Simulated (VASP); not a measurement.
Energy against volume of W (bcc). Level of theory: PBE GGA with D3 dispersion (Becke-Johnson damping), VASP's PBE PAW potentials (set 64) (plane waves; VASP 6.6.1).

| V (Å³/atom) | E (eV/atom) |
|---|---|
| 14.859 | -13.58619 |
| 15.333 | -13.63314 |
| 15.807 | -13.64664 |
| 16.281 | -13.63166 |
| 16.756 | -13.59287 |

Fit a third-order Birch-Murnaghan equation of state.

```json
{
  "volume_per_atom": "15.78 Å³/atom",
  "bulk_modulus": "321 GPa",
  "pressure_derivative_of_the_bulk_modulus": "4.62",
  "lattice_constant_a": "3.160 Å"
}
```

Measured: bulk modulus 312 GPa at 0 K (computed value off by +2.7 %), as given by Vázquez-Parga, Fernández-Martínez, Viñes, J. Chem. Theory Comput. (2023), doi:10.1021/acs.jctc.3c00612, Supporting … [zero-point energy and finite temperature contributions removed]; a 3.160 Å at 0 K (computed value off by +0.0 %), as given by Daniel Mejia-Rodriguez et al., Physical Review B (2018), arXiv:1807.09216 [static lattice: zero-point anharmonic expansion removed].

The compound is W in the bcc structure. The equilibrium cell follows from the fit at this level.
